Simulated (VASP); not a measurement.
# LaSb (Fm-3m) in VASP: single point with PBEsol

Aim: the single point of LaSb with PBEsol.

Program: VASP 6.6.1. These are calculated values, not measurements. Logs are shortened: lines on timing, memory, paths and dates and some standing lists are left out, and cuts for length are marked.

## (1) The cell of the first run

It takes space group Fm-3m (No. 225, cubic). Conventional cell: a = 6.490 Å, b = 6.490 Å, c = 6.490 Å, α = 90.00°, β = 90.00°, γ = 90.00°. La (site symmetry m-3m) has 6 Sb at 3.24 to 3.25 Å within 4.3 Å. Within 4.3 Å of Sb (site symmetry m-3m) lie 6 La at 3.25 Å.

## (2) Single point, PBEsol

Contents of INCAR:

```
ALGO     = Normal         # electronic algorithm
EDIFF    = 1E-6           # SCF threshold, eV
ENCUT    = 500            # plane-wave cutoff, eV
GGA      = PS             # functional
GGA_COMPAT= F            
ISIF     = 2              # what is computed and relaxed
ISMEAR   = -1             # smearing method
LASPH    = T              # aspherical terms in the spheres
LCHARG   = F              # write CHGCAR
LMAXMIX  = 6              # l up to which the mixer works
LREAL    = F              # projectors in reciprocal space
LWAVE    = F              # write WAVECAR
NBANDS   = 24             # bands
NELM     = 200            # most SCF steps
PREC     = Accurate       # precision mode
SIGMA    = 0.1            # smearing width, eV
```

Contents of KPOINTS:

```
k-points
0
Gamma
  4 4 2
```

Contents of POSCAR:

```
LaSb
1.0
    0.0000000000      3.2450000000      3.2450000000
    3.2450000000      0.0000000000      3.2450000000
    6.4900000000      6.4900000000      0.0000000000
La Sb
2 2
Direct
    0.0000000000      0.0000000000      0.0000000000
    0.0000000000      0.0000000000      0.5000000000
    0.5000000000      0.5000000000      0.2500000000
    0.5000000000      0.5000000000      0.7500000000
```

Potentials or basis: VASP PAW PBE potentials, release 64 (La, Sb).

Run with:

```sh
$ cat potpaw_PBE.64/La/POTCAR potpaw_PBE.64/Sb/POTCAR > POTCAR
$ mpirun -np 1 vasp_std > vasp.out
```

OUTCAR:

```text
EDIFF = 1E-6
   ENCUT = 500
   GGA = PS
   ISIF = 2
   ISMEAR = -1
   LASPH = T
   LREAL = F
   NELM = 200
   PREC = Accurate

 ion  position               nearest neighbor table
   1  0.000  0.000  0.000-   4 3.25   3 3.25   4 3.25   3 3.25   4 3.25   3 3.25
   2  0.000  0.000  0.500-   3 3.25   3 3.25   4 3.25   3 3.25   4 3.25   4 3.25
   3  0.500  0.500  0.250-   1 3.25   1 3.25   2 3.25   1 3.25   2 3.25   2 3.25
   4  0.500  0.500  0.750-   2 3.25   1 3.25   2 3.25   1 3.25   2 3.25   1 3.25

  LATTYP: Found a trigonal (rhomboedric) cell.
 ALAT       =     7.9485942153
 COS(alpha) =     0.8333333333

  Lattice vectors:

 A1 = (   6.4900000000,   3.2450000000,  -3.2450000000)
 A2 = (   3.2450000000,   3.2450000000,  -6.4900000000)
 A3 = (   3.2450000000,   6.4900000000,  -3.2450000000)

Analysis of symmetry for initial positions (statically):
=====================================================================
 Subroutine PRICEL returns following result:

  LATTYP: Found a face centered cubic cell.
 ALAT       =     6.4900000000

  Lattice vectors:

 A1 = (   0.0000000000,   3.2450000000,   3.2450000000)
 A2 = (   3.2450000000,   0.0000000000,   3.2450000000)
 A3 = (   3.2450000000,   3.2450000000,   0.0000000000)

   2 primitive cells build up your supercell.

 Routine SETGRP: Setting up the symmetry group for a
 trigonal (rhombohedral) supercell.

 Subroutine GETGRP returns: Found 12 space group operations
 (whereof 12 operations were pure point group operations)
 out of a pool of 12 trial point group operations.

The static configuration has the point symmetry D_3d.

Analysis of symmetry for dynamics (positions and initial velocities):
=====================================================================
 Subroutine PRICEL returns following result:

  LATTYP: Found a face centered cubic cell.
 ALAT       =     6.4900000000

  Lattice vectors:

 A1 = (   0.0000000000,   3.2450000000,   3.2450000000)
 A2 = (   3.2450000000,   0.0000000000,   3.2450000000)
 A3 = (   3.2450000000,   3.2450000000,   0.0000000000)

   2 primitive cells build up your supercell.

 Routine SETGRP: Setting up the symmetry group for a
 trigonal (rhombohedral) supercell.

 Subroutine GETGRP returns: Found 12 space group operations
 (whereof 12 operations were pure point group operations)
 out of a pool of 12 trial point group operations.

The dynamic configuration has the point symmetry D_3d.

 Subroutine INISYM returns: Found 12 space group operations
 (whereof 12 operations are pure point group operations),
 and found     2 'primitive' translations

----------------------------------------------------------------------------------------

                                     Primitive cell

  volume of cell :      68.3399

  direct lattice vectors                    reciprocal lattice vectors
     0.000000000  3.245000000  3.245000000    -0.154083205  0.154083205  0.154083205
     3.245000000  0.000000000  3.245000000     0.154083205 -0.154083205  0.154083205
     3.245000000  3.245000000  0.000000000     0.154083205  0.154083205 -0.154083205

  length of vectors
     4.589123010  4.589123010  4.589123010     0.266879940  0.266879940  0.266879940

  position of ions in fractional coordinates (direct lattice)
     0.000000000  0.000000000  0.000000000
     0.500000000  0.500000000  0.500000000

  ion indices of the primitive-cell ions
   primitive index   ion index
                 1           1
                 2           3

----------------------------------------------------------------------------------------

 KPOINTS: k-points

Automatic generation of k-mesh.
 Grid dimensions read from file:
 generate k-points for:    4    4    2

 Generating k-lattice:

  Cartesian coordinates                     Fractional coordinates (reciprocal lattice)
    -0.038520801  0.038520801  0.038520801     0.250000000  0.000000000  0.000000000
     0.038520801 -0.038520801  0.038520801     0.000000000  0.250000000  0.000000000
     0.038520801  0.038520801 -0.038520801     0.000000000  0.000000000  0.500000000

  Length of vectors
     0.066719985  0.066719985  0.066719985

  Shift w.r.t. Gamma in fractional coordinates (k-lattice)
     0.000000000  0.000000000  0.000000000

 -----------------------------------------------------------------------------
|                                                                             |
|           W    W    AA    RRRRR   N    N  II  N    N   GGGG   !!!           |
|           W    W   A  A   R    R  NN   N  II  NN   N  G    G  !!!           |
|           W    W  A    A  R    R  N N  N  II  N N  N  G       !!!           |
|           W WW W  AAAAAA  RRRRR   N  N N  II  N  N N  G  GGG   !            |
|           WW  WW  A    A  R   R   N   NN  II  N   NN  G    G                |
|           W    W  A    A  R    R  N    N  II  N    N   GGGG   !!!           |
|                                                                             |
|     Your reciprocal lattice and k-lattice belong to different lattice       |
|     classes:                                                                |
|                                                                             |
|        The reciprocal lattice is rhombohedral (trigonal),                   |
|        whereas your k-lattice is body-centered cubic.                       |
|                                                                             |
|     Results are often still useful ...                                      |
|                                                                             |
 -----------------------------------------------------------------------------

 Subroutine IBZKPT returns following result:
 ===========================================

 Found      8 irreducible k-points:

 Following reciprocal coordinates:
            Coordinates               Weight
  0.000000  0.000000  0.000000      1.000000
  0.250000  0.000000  0.000000      6.000000
  0.500000  0.000000  0.000000      3.000000
  0.250000  0.250000  0.000000      6.000000
  0.500000  0.250000  0.000000      6.000000
 -0.250000  0.250000  0.000000      6.000000
  0.000000  0.000000  0.500000      1.000000
  0.500000  0.000000  0.500000      3.000000
   k-points           NKPTS =      8   k-points in BZ     NKDIM =      8   number of bands    NBANDS=     24
   number of dos      NEDOS =    301   number of ions     NIONS =      4
   total plane-waves  NPLWV =  90720
   dimension x,y,z NGX =    36 NGY =   36 NGZ =   70
   dimension x,y,z NGXF=    72 NGYF=   72 NGZF=  140
   ions per type =               2   2
   NGX,Y,Z   is equivalent  to a cutoff of  13.04, 13.04, 12.68 a.u.
   NGXF,Y,Z  is equivalent  to a cutoff of  26.08, 26.08, 25.36 a.u.
 SYSTEM =  unknown system
   PREC   = accura    normal or accurate (medium, high low for compatibility)
   ISTART =      0    job   : 0-new  1-cont  2-samecut
   ICHARG =      2    charge: 1-file 2-atom 10-const
   ISPIN  =      1    spin polarized calculation?
   LNONCOLLINEAR =      F non collinear calculations
   LSORBIT =      F    spin-orbit coupling
   LASPH  =      T    aspherical Exc in radial PAW
   ENCUT  =  500.0 eV  36.75 Ry    6.06 a.u.   8.37  8.37 16.73*2*pi/ulx,y,z
   NELM   =    200;   NELMIN=  2; NELMDL= -5     # of ELM steps
   EDIFF  = 0.1E-05   stopping-criterion for ELM
   LREAL  =      F    real-space projection
   EDIFFG = 0.1E-04   stopping-criterion for IOM
   NSW    =      0    number of steps for IOM
   IBRION =     -1    ionic relax: 0-MD 1-quasi-New 2-CG
   NFREE  =      0    steps in history (QN), initial steepest desc. (CG)
   ISIF   =      2    stress and relaxation
   ISYM   =      2    0-nonsym 1-usesym 2-fastsym
   POTIM  = 0.5000    time-step for ionic-motion
   TEBEG  =    0.0;   TEEND  =   0.0 temperature during run
   PSTRESS=    0.0 pullay stress
   NELECT =      32.0000    total number of electrons
   NUPDOWN=      -1.0000    fix difference up-down
   EMIN   =  10.00;   EMAX   =-10.00  energy-range for DOS
   EFERMI =   0.00;   METHOD = LEGACY
   ISMEAR =    -1;   SIGMA  =   0.10  broadening in eV -4-tet -1-fermi 0-gaus
   EFERMI_NEDOS =   21; number of points for ismear=-14 and -15
   IALGO  =     38    algorithm
   IMIX   =      4    mixing-type and parameters
     AMIX     =   0.40;   BMIX     =  1.00
     AMIX_MAG =   1.60;   BMIX_MAG =  1.00
  volume/ion in A,a.u.               =      34.17       230.59
  Fermi-wavevector in a.u.,A,eV,Ry     =   1.008998  1.906729 13.851767  1.018076
  Thomas-Fermi vector in A             =   2.141899
   LORBIT       =      0    0 simple, 1 ext, 2 COOP (PROOUT), +10 PAW based schemes
   GGA     = PS    functional components
   LHFCALC =     F    Hartree Fock is set to
   AEXX    =    0.0000 exact exchange contribution
   IVDW    =     0    specifies the selected vdW correction
   LEPSILON=     F    determine dielectric tensor
   LRPA    =     F    only Hartree local field effects (RPA)
 non-spin polarized calculation
  energy-cutoff  :      500.00
  volume of cell :      136.68
 maximum number of plane-waves:      3525
 NGX is ok and might be reduce to    36
   NGX = 17   NGY = 17   NGZ = 33

 number of electron      31.9999999 magnetization

 Free energy of the ion-electron system (eV)
  ---------------------------------------------------
  ext. energy  EPLUGINS =         0.00000000
  ---------------------------------------------------
  free energy    TOTEN  =       -24.75042799 eV

  energy without entropy =      -24.71321860  energy(sigma->0) =      -24.73182330

 E-fermi :   6.5979     XC(G=0):  -9.5316

 val. band max:        6.3022100710   @ k =   0.5000   0.0000   0.0000
 cond. band min:       6.8037537619   @ k =   0.0000   0.0000   0.0000
 fundamental gap:      0.5015436909
 Fermi energy:         6.5978727084

 k-point     1 :       0.0000    0.0000    0.0000
  band No.  band energies     occupation
      1     -25.9123      2.00000
      2     -25.8937      2.00000
      3      -9.8794      2.00000
      4      -9.5458      2.00000
      5      -9.5458      2.00000
      6      -9.5322      2.00000
[... 16 lines left out ...]
     23       8.7068      0.00000
     24       8.7267      0.00000
[... 166 lines left out ...]
      2     -25.8903      2.00000
      3      -9.7915      2.00000
      4      -9.7915      2.00000
      5      -9.6324      2.00000
      6      -9.6324      2.00000
[... 16 lines left out ...]
     23       8.8750      0.00000
     24       8.8834      0.00000

------------------------ aborting loop because EDIFF is reached ----------------------------------------

  FORCE on cell =-STRESS in cart. coord.  units (eV):
  Direction    XX          YY          ZZ          XY          YZ          ZX
  --------------------------------------------------------------------------------------
  -------------------------------------------------------------------------------------
  Total       -0.7179364     -0.7179364     -0.7179364     -0.0000438      0.0000438      0.0000438
  in kB       -8.4157432     -8.4157432     -8.4157432     -0.0005132      0.0005132      0.0005132
  external PRESSURE =      -8.4157432 kB  Pullay stress =       0.0000000 kB

 VOLUME and BASIS-vectors are now :
 -----------------------------------------------------------------------------
  energy-cutoff  :      500.00
  volume of cell :      136.68
      direct lattice vectors                 reciprocal lattice vectors
     0.000000000  3.245000000  3.245000000    -0.154083205  0.154083205  0.154083205
     3.245000000  0.000000000  3.245000000     0.154083205 -0.154083205  0.154083205
     6.490000000  6.490000000  0.000000000     0.077041602  0.077041602 -0.077041602

 POSITION                                       TOTAL-FORCE (eV/Angst)
 -----------------------------------------------------------------------------------
      0.00000      0.00000      0.00000         0.000000      0.000000     -0.000000
      3.24500      3.24500      0.00000         0.000000      0.000000     -0.000000
      3.24500      3.24500      3.24500        -0.000000     -0.000000     -0.000000
      6.49000      6.49000      3.24500         0.000000      0.000000      0.000000
 -----------------------------------------------------------------------------------
    total drift:                               -0.000000      0.000000      0.000000

  FREE ENERGIE OF THE ION-ELECTRON SYSTEM (eV)
  ---------------------------------------------------
  free  energy   TOTEN  =       -24.7504279878 eV

  energy  without entropy=      -24.7132186042  energy(sigma->0) =      -24.73182330
```

Run time: 71 s. Hardware: 1 thread of Intel Xeon Platinum 8259CL at 2.50GHz (Skylake/Cascade Lake), shared host; peak memory 0.28 GiB.

What came out:

| Property | Result |
| --- | --- |
| Free energy | -24.7504 eV |
| Pressure | -0.8 GPa |
| Band gap on the k mesh | zero (bands 16 and 17 overlap by 0.50 eV) |

Levels at points of the mesh, in eV from the Fermi level:
| k point | band 14 | band 15 | band 16 | band 17 | band 18 | band 19 |
| --- | --- | --- | --- | --- | --- | --- |
| (0.00, 0.00, 0.00) | 0.21 | 0.21 | 0.21 | 1.22 | 1.22 | 1.22 |
| (0.50, 0.00, 0.00) | -1.54 | -0.33 | -0.30 | -0.30 | 1.87 | 2.13 |
| (0.00, 0.00, 0.50) | -1.01 | -1.01 | -1.01 | 1.42 | 1.42 | 1.78 |
| (0.50, 0.00, 0.50) | -1.47 | -1.09 | -1.09 | 1.07 | 1.07 | 2.15 |

Caveat: the k points lie up to 0.42 Å⁻¹ apart, too coarse for converged energies and pressures of a metal; the PAW data sets were made with another functional, which shifts forces and pressure a little; spin-orbit coupling is left out, which moves the levels of the heavy elements.
